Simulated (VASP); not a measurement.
# Ti2NiH2 (I4/mmm) in VASP: single point with PBE

Aim: the single point of Ti2NiH2 with PBE.

All numbers are computed with VASP 6.6.1; they aren't measurements. Logs are shortened: lines on timing, memory, paths and dates and some standing lists are left out, and cuts for length are marked.

### Step 1. The cell of the first run

It takes space group I4/mmm (No. 139, tetragonal). The conventional cell has a = 2.793 Å, b = 2.793 Å, c = 12.244 Å, α = 90.00°, β = 90.00°, γ = 90.00°. Ti (site symmetry 4mm) has 5 H at 1.89 to 2.00 Å within 2.5 Å. H (site symmetry 4mm) has 5 Ti at 1.89 to 2.00 Å and 1 Ni at 2.28 Å and 4 H at 2.52 Å within 2.6 Å. Ni (site symmetry 4/mmm) has 2 H at 2.28 Å and 8 Ti at 2.78 Å and 4 Ni at 2.79 Å within 3.0 Å.

### Step 2. Single point, PBE (Pd replaced by Ni, lengths x 0.983, strained)

Contents of INCAR:

```
PREC = Accurate
ENCUT = 520
EDIFF = 1E-6
ISMEAR = 0
SIGMA = 0.1
LREAL = F
LASPH = T
NELM = 100
ALGO = Normal
ISIF = 2
LWAVE = F
LCHARG = T
GGA = PE
LELF = T
LVHAR = T
NBANDS = 26
```

Contents of KPOINTS:

```
regular mesh
0
Gamma
  18 18 18
```

Contents of POSCAR:

```
Ti2NiH2
1.0
   -1.3965158319      1.3965158319      6.1218230399
    1.3965158319     -1.3965158319      6.1218230399
    1.3965158319      1.3965158319     -6.1218230399
Ti H Ni
2 2 1
Direct
    0.6596770000      0.6596770000      0.0000000000
    0.3403230000      0.3403230000      0.0000000000
    0.1861320000      0.1861320000      0.0000000000
    0.8138680000      0.8138680000      0.0000000000
    0.0000000000      0.0000000000      0.0000000000
```

Potentials or basis: VASP PAW PBE potentials, release 64 (Ti_sv, H, Ni).

Run with:

```sh
$ cat potpaw_PBE.64/Ti_sv/POTCAR potpaw_PBE.64/H/POTCAR potpaw_PBE.64/Ni/POTCAR > POTCAR
$ mpirun -np 1 vasp_std > vasp.out
```

OUTCAR:

```text
PREC = Accurate
   ENCUT = 520
   EDIFF = 1E-6
   ISMEAR = 0
   LREAL = F
   LASPH = T
   NELM = 100
   ISIF = 2
   GGA = PE

 ion  position               nearest neighbor table
   1  0.660  0.660  0.000-   4 1.89   5 2.78   5 2.78   5 2.78   5 2.78
   2  0.340  0.340  0.000-   3 1.89   5 2.78   5 2.78   5 2.78   5 2.78
   3  0.186  0.186  0.000-   2 1.89
   4  0.814  0.814  0.000-   1 1.89
   5  0.000  0.000  0.000-   1 2.78   2 2.78   1 2.78   2 2.78   1 2.78   2 2.78   2 2.78   1 2.78

  LATTYP: Found a body centered tetragonal cell.
 ALAT       =     2.7930316638
 C/A-ratio  =     4.3836402711

  Lattice vectors:

 A1 = (  -1.3965158319,   1.3965158319,   6.1218230399)
 A2 = (   1.3965158319,  -1.3965158319,   6.1218230399)
 A3 = (   1.3965158319,   1.3965158319,  -6.1218230399)

Analysis of symmetry for initial positions (statically):
=====================================================================
 Subroutine PRICEL returns:
 Original cell was already a primitive cell.

 Routine SETGRP: Setting up the symmetry group for a
 body centered tetragonal supercell.

 Subroutine GETGRP returns: Found 16 space group operations
 (whereof 16 operations were pure point group operations)
 out of a pool of 16 trial point group operations.

The static configuration has the point symmetry D_4h.

Analysis of symmetry for dynamics (positions and initial velocities):
=====================================================================
 Subroutine PRICEL returns:
 Original cell was already a primitive cell.

 Routine SETGRP: Setting up the symmetry group for a
 body centered tetragonal supercell.

 Subroutine GETGRP returns: Found 16 space group operations
 (whereof 16 operations were pure point group operations)
 out of a pool of 16 trial point group operations.

The dynamic configuration has the point symmetry D_4h.

 Subroutine INISYM returns: Found 16 space group operations
 (whereof 16 operations are pure point group operations),
 and found     1 'primitive' translations

----------------------------------------------------------------------------------------

                                     Primitive cell
[... 92 lines left out ...]
   LNONCOLLINEAR =      F non collinear calculations
   LSORBIT =      F    spin-orbit coupling
   LASPH  =      T    aspherical Exc in radial PAW
   ENCUT  =  520.0 eV  38.22 Ry    6.18 a.u.  11.96 11.96 11.96*2*pi/ulx,y,z
   NELM   =    100;   NELMIN=  2; NELMDL= -5     # of ELM steps
   EDIFF  = 0.1E-05   stopping-criterion for ELM
   LREAL  =      F    real-space projection
   EDIFFG = 0.1E-04   stopping-criterion for IOM
   NSW    =      0    number of steps for IOM
   IBRION =     -1    ionic relax: 0-MD 1-quasi-New 2-CG
   NFREE  =      0    steps in history (QN), initial steepest desc. (CG)
   ISIF   =      2    stress and relaxation
   ISYM   =      2    0-nonsym 1-usesym 2-fastsym
   POTIM  = 0.5000    time-step for ionic-motion
   TEBEG  =    0.0;   TEEND  =   0.0 temperature during run
   PSTRESS=    0.0 pullay stress
   NELECT =      36.0000    total number of electrons
   NUPDOWN=      -1.0000    fix difference up-down
   EMIN   =  10.00;   EMAX   =-10.00  energy-range for DOS
   EFERMI =   0.00;   METHOD = LEGACY
   ISMEAR =     0;   SIGMA  =   0.10  broadening in eV -4-tet -1-fermi 0-gaus
   EFERMI_NEDOS =   21; number of points for ismear=-14 and -15
   IALGO  =     38    algorithm
   IMIX   =      4    mixing-type and parameters
     AMIX     =   0.40;   BMIX     =  1.00
     AMIX_MAG =   1.60;   BMIX_MAG =  1.00
  volume/ion in A,a.u.               =       9.55        64.46
  Fermi-wavevector in a.u.,A,eV,Ry     =   1.489926  2.815553 30.203313  2.219881
  Thomas-Fermi vector in A             =   2.602773
   LORBIT       =      0    0 simple, 1 ext, 2 COOP (PROOUT), +10 PAW based schemes
   GGA     = PE    functional components
   LHFCALC =     F    Hartree Fock is set to
   AEXX    =    0.0000 exact exchange contribution
   IVDW    =     0    specifies the selected vdW correction
   LEPSILON=     F    determine dielectric tensor
   LRPA    =     F    only Hartree local field effects (RPA)
 non-spin polarized calculation
 Gauss-broadening in eV      SIGMA  =   0.10
  energy-cutoff  :      520.00
  volume of cell :       47.76
 maximum number of plane-waves:      1322
   NGX = 23   NGY = 23   NGZ = 23

 number of electron      36.0000003 magnetization

 Free energy of the ion-electron system (eV)
  ---------------------------------------------------
  ext. energy  EPLUGINS =         0.00000000
  ---------------------------------------------------
  free energy    TOTEN  =       -29.66785436 eV

  energy without entropy =      -29.64804678  energy(sigma->0) =      -29.65795057

 E-fermi :   8.6962     XC(G=0): -12.1489

 val. band max:        8.6935608753   @ k =  -0.3333   0.3889   0.3333
 cond. band min:       8.6980387475   @ k =   0.3333   0.0556   0.0556
 fundamental gap:      0.0044778723
 Fermi energy:         8.6962340926

 k-point     1 :       0.0000    0.0000    0.0000
  band No.  band energies     occupation
      1     -48.0661      2.00000
      2     -47.9938      2.00000
      3     -24.4862      2.00000
      4     -24.1422      2.00000
      5     -24.0766      2.00000
      6     -24.0766      2.00000
[... 685 lines left out ...]
     25      11.8008      0.00000
     26      12.2619      0.00000

 [... further k-points ...]

------------------------ aborting loop because EDIFF is reached ----------------------------------------

  FORCE on cell =-STRESS in cart. coord.  units (eV):
  Direction    XX          YY          ZZ          XY          YZ          ZX
  --------------------------------------------------------------------------------------
  -------------------------------------------------------------------------------------
  Total       -0.3959121     -0.3959121     -1.0195432      0.0000000     -0.0000000      0.0000000
  in kB      -13.2824086    -13.2824086    -34.2045375      0.0000000     -0.0000000      0.0000000
  external PRESSURE =     -20.2564516 kB  Pullay stress =       0.0000000 kB

 VOLUME and BASIS-vectors are now :
 -----------------------------------------------------------------------------
  energy-cutoff  :      520.00
  volume of cell :       47.76
      direct lattice vectors                 reciprocal lattice vectors
    -1.396515832  1.396515832  6.121823040     0.000000000  0.358033893  0.081675017
     1.396515832 -1.396515832  6.121823040     0.358033893  0.000000000  0.081675017
     1.396515832  1.396515832 -6.121823040     0.358033893  0.358033893  0.000000000

 POSITION                                       TOTAL-FORCE (eV/Angst)
 -----------------------------------------------------------------------------------
      0.00000      0.00000      8.07685         0.000000      0.000000     -1.183581
      0.00000      0.00000      4.16679        -0.000000     -0.000000      1.183581
      0.00000      0.00000      2.27893         0.000000      0.000000     -0.290778
      0.00000      0.00000      9.96471         0.000000      0.000000      0.290778
      0.00000      0.00000      0.00000         0.000000      0.000000      0.000000
 -----------------------------------------------------------------------------------
    total drift:                                0.000000     -0.000000      0.000000

  FREE ENERGIE OF THE ION-ELECTRON SYSTEM (eV)
  ---------------------------------------------------
  free  energy   TOTEN  =       -29.6678543620 eV

  energy  without entropy=      -29.6480467800  energy(sigma->0) =      -29.65795057
```

Wall time 32 min (1 thread of Intel Xeon Platinum 8259CL at 2.50GHz (Skylake/Cascade Lake), shared host); peak memory 0.78 GiB.

What came out:

| Item | Value |
| --- | --- |
| Free energy | -29.6679 eV |
| Pressure | -2.0 GPa |
| Largest force | 1.184 eV/Å |
| Band gap on the k mesh | zero (bands 18 and 19 overlap by 1.10 eV) |

Forces on the atoms (eV/Å):
```
Ti   0.000  0.000 -1.184
Ti   0.000  0.000  1.184
H    0.000  0.000 -0.291
H    0.000  0.000  0.291
Ni   0.000  0.000  0.000
```

Stress tensor (GPa, compression positive):
```
-1.33  0.00  0.00
 0.00 -1.33  0.00
 0.00  0.00 -3.42
```

Levels at points of the mesh, in eV from the Fermi level:
```
           k point  band 16  band 17  band 18  band 19  band 20  band 21
(0.00, 0.00, 0.00)    -1.29    -0.76    -0.25     0.80     0.91     1.68
(0.50, 0.00, 0.00)    -1.24    -0.75    -0.62    -0.23     0.14     1.05
(0.50, 0.50, 0.00)    -0.76    -0.40     0.08     2.19     2.22     2.25
(0.50, 0.50, 0.50)    -1.13    -0.76    -0.52     0.34     1.40     1.40
```

Caveat: the cell differs from its parent crystal (Pd replaced by Ni, lengths x 0.983, strained); forces of over 1 eV/Å act on the atoms, so gaps and moduli don't describe the material at rest.
